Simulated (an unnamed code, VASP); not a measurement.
# Zn8Ge7P16 (V_Ge) in two plane-wave programs, part 2 of 2

Wanted: the spread between two codes on one cell, functional and k mesh. The cell is taken from a series of runs on this material, whose earlier steps may have relaxed, scaled, displaced or heated it; both programs get it as it stands.

VASP 6.6.1 and the unnamed code.

So far: Set-up; the unnamed code: single point, PBE0.

In doubt: a hybrid run on one k-point (step 2), which bears on gaps, levels and energies.

## Step 3: VASP: single point, PBE0

Level of this step: PBE0; plane waves and PAW (Zn, Ge_d, P) (VASP).

The same cell, functional, mesh and smearing now go to VASP, with its own data sets.

Lines of VASP's logs that name or quote its potential files are left out.

The run reads the wave functions of an earlier VASP run, which isn't shown here.

INCAR reads:

```
SYSTEM = Zn8Ge7P16
PREC = Accurate
ENCUT = 410
EDIFF = 1E-06
NELM = 100
ISMEAR = -1
SIGMA = 0.01
LREAL = Auto
ALGO = Normal
LHFCALC = .TRUE.
AEXX = 0.25
GGA = PE
LASPH = .TRUE.
NBANDS = 158
PRECFOCK = Fast
LORBIT = 11
LWAVE = .FALSE.
LCHARG = .FALSE.
ISIF = 2
```

POSCAR reads:

```
Zn8Ge7P16
1.0
    5.4999377626      5.4999377626      0.0000000000
   -5.4999377626      5.4999377626      0.0000000000
    0.0000000000      0.0000000000     10.8435172758
Zn Ge P
8 7 16
Direct
    0.2580471973      0.2426018380      0.2361060538
    0.2524427804      0.7635836600      0.7510890759
    0.7494625882      0.2318245933      0.7511364957
    0.7382175363      0.7289376502      0.2591089784
    0.0002756558      0.9927477708      0.0359727916
    0.0001971048      0.5031389422      0.4633850830
    0.5025091593      0.1334738885      0.5234820253
    0.5022068539      0.4982816273      0.9890224560
    0.2157636337      0.2494560035      0.7657683543
    0.2766693477      0.7193205009      0.2499575659
    0.7435541975      0.2544102227      0.2386720745
    0.7749187334      0.7553684493      0.7529115563
    0.0084720747      0.0077985038      0.4883584980
    0.9970874151      0.5032068294      0.9942800646
    0.5028441592      0.9946532831      0.9935641946
    0.9826618803      0.2333932099      0.9013632865
    0.0168859476      0.7662659821      0.3571937584
    0.5022970482      0.3359945812      0.3585525813
    0.5164721051      0.7501675655      0.8604046698
    0.2542904943      0.0243861921      0.6221841248
    0.2462095655      0.4925405041      0.1104007530
    0.7307933200      0.9915958066      0.1383081928
    0.8571054995      0.4969452793      0.6574291954
    0.1407880344      0.5030307421      0.6600176356
    0.2736383218      0.9762347542      0.1337352305
    0.7536435451      0.4998420351      0.1154495186
    0.7517102851      0.9852975382      0.6020050588
    0.4838124815      0.2455740132      0.8652982225
    0.5028133054      0.6135923081      0.3911091398
    0.9978181000      0.2430879561      0.3529928949
    0.0085251366      0.7682255830      0.8906310783
```

KPOINTS reads:

```
Automatic mesh
0
Gamma
1 1 1
0 0 0
```

Potentials, in the order of the species: Zn, Ge_d and P (PBE family, release 64).

Command:

```bash
> export OMP_NUM_THREADS=3
> mpirun -np 1 vasp_gam
```

Numbers of over 12 decimals in the logs are rounded to 6 here.

Log:

```text
[banner, memory and clock lines left out]
running    1 mpi-ranks, on    1 nodes
[...]
Offloading initialized ...    1 GPUs detected
[...]
LDA part: xc-table for (Slater+PW92), standard interpolation
 found WAVECAR, reading the header
 POSCAR, INCAR and KPOINTS ok, starting setup
[...]
reading WAVECAR
 the WAVECAR file was read successfully
 initial charge from wavefunction
 entering main loop
       N       E                     dE             d eps       ncg     rms          rms(c)
DAV:   1    -0.162694075990E+03   -0.16269E+03   -0.94589E+00   448   0.325E+01    0.650E+00
DAV:   2    -0.162731703706E+03   -0.37628E-01   -0.33591E+00   368   0.116E+01    0.437E+00
DAV:   3    -0.162764111038E+03   -0.32407E-01   -0.44101E-01   360   0.332E+00    0.283E+00
DAV:   4    -0.162769415754E+03   -0.53047E-02   -0.81845E-02   360   0.138E+00    0.151E+00
[...]
DAV:  12    -0.162766777452E+03    0.33338E-05   -0.10615E-06   194   0.539E-03    0.145E-02
DAV:  13    -0.162766775786E+03    0.16658E-05   -0.58004E-07   186   0.480E-03    0.812E-03
DAV:  14    -0.162766774922E+03    0.86402E-06   -0.33870E-07   186   0.340E-03
   1 F= -.16276677E+03 E0= -.16276677E+03  d E =-.284013E-13
```

From OUTCAR (step 3):

```text
  Total       -2.2544119      1.5942159    -11.7084192      0.9273944      1.7340498     -4.9447340
  in kB       -5.5058975      3.8935162    -28.5951989      2.2649537      4.2350294    -12.0764084
  external PRESSURE =     -10.0691934 kB  Pullay stress =       0.0000000 kB

 POSITION                                       TOTAL-FORCE (eV/Angst)
 -----------------------------------------------------------------------------------
      0.08495      2.75354      2.56022        -0.013378      0.032631     -0.003600
     -2.81124      5.58808      8.14445        -0.013863     -0.027402     -0.017314
      2.84698      5.39702      8.14496         0.027057      0.070706      0.022226
      0.05104      8.06926      2.80965        -0.013760     -0.013641     -0.005023
     -5.45853      5.46157      0.39007         0.001556     -0.008463     -0.028378
     -2.76615      2.76832      5.02472         0.010828      0.022214     -0.022254
      2.02967      3.49787      5.67639         0.035222     -0.033548     -0.005063
      0.02159      5.50262     10.72448        -0.012006      0.016741      0.015716
     -0.18531      2.55868      8.30362        -0.063364     -0.075418     -0.005738
     -2.43455      5.47788      2.71042        -0.018075     -0.082500     -0.045736
      2.69026      5.48874      2.58804        -0.047473      0.040229     -0.017972
      0.10753      8.41648      8.16421         0.073986      0.047671      0.002468
      0.00370      0.08949      5.29552        -0.000694     -0.029491     -0.023050
      2.71631      8.25152     10.78149         0.003105     -0.003810      0.035609
[...]
-----------------------------------------------------------------------------------
    total drift:                               -0.005809     -0.006917      0.023992

  FREE ENERGIE OF THE ION-ELECTRON SYSTEM (eV)
  ---------------------------------------------------
  free  energy   TOTEN  =      -162.7667749223 eV

  energy  without entropy=     -162.7667749223  energy(sigma->0) =     -162.76677492

[... 3 further parts left out ...]
[key lines of the parts left out:]
E-fermi :   2.9253
```

The run ends at a pressure of -1.01 GPa, with forces up to 0.38 eV/Å.

## Step 4: Side by side

Known differences besides the potentials themselves: exact exchange at q = 0 is treated differently, which shows on coarse meshes; VASP keeps PBE cores, the unnamed code makes them for the functional; the cutoff is 420 eV in the unnamed code and 410 eV in VASP (PREC = Accurate, projectors in real space); VASP takes a coarser grid for exact exchange (PRECFOCK = Fast). Total energies have different zeros and are not compared.

Both answers:

```csv
quantity,unnamed code,VASP,difference
gap on the k mesh (eV),2.814,2.920,-0.106
```

Forces on 10 of the 31 atoms, those with the largest forces and the largest differences (eV/Å; atoms numbered as in POSCAR):

```
atom         unnamed x, y, z            VASP x, y, z
 P16    0.062, 0.317, -0.094    0.054, 0.327, -0.091
 P18    0.152, 0.129, -0.117    0.109, 0.180, -0.118
 P20   -0.353, -0.087, 0.000   -0.349, -0.083, 0.002
 P22   -0.370, 0.011, -0.071   -0.375, 0.016, -0.068
 P23    -0.136, 0.158, 0.143    -0.108, 0.199, 0.155
 P25    0.372, 0.025, -0.039    0.376, 0.023, -0.040
 P26    0.305, -0.016, 0.002   0.315, -0.012, -0.001
 P27     0.277, 0.130, 0.079     0.287, 0.118, 0.062
 P29  -0.166, -0.108, -0.222  -0.120, -0.153, -0.224
 P31  -0.045, -0.295, -0.062  -0.038, -0.303, -0.063
```

The forces differ by 14 meV/Å r.m.s., which is 10.7 % of the r.m.s. force of 0.130 eV/Å (both taken over all components). A gap on the mesh is an upper bound, since the band edges may lie between its points.

## Step 5: What came out

* r.m.s. force difference (single point, PBE0): 14 meV/Å
* difference in gap on the k mesh (single point, PBE0): -0.11 eV

The difference in gap on the k mesh is -0.11 eV (single point, PBE0), beyond the 0.08 eV picked in this series as the mark of a large difference. By the marks of this series, far apart in the single point, PBE0 pair: the r.m.s. force difference, 14 meV/Å and the difference in gap on the k mesh, -0.11 eV. What causes the difference of the single point, PBE0 pair stays open here. How closely two codes agree says nothing of how well the functional describes the real material.

[Lines on the potential files, build, host, timing and source positions are cut from VASP's logs without a mark.]

[Logs are printed without paths, hosts, clocks, repeated set-up lines and the standing remarks that a program may print on its own settings, such as how far it seeks lower states.]

[Hosts, paths, dates, database ids (printed as entryN), source tags and the programs' standing remarks are cut or masked in the printed files.]

[VASP runs that did not converge can be left out without a line of their own.]
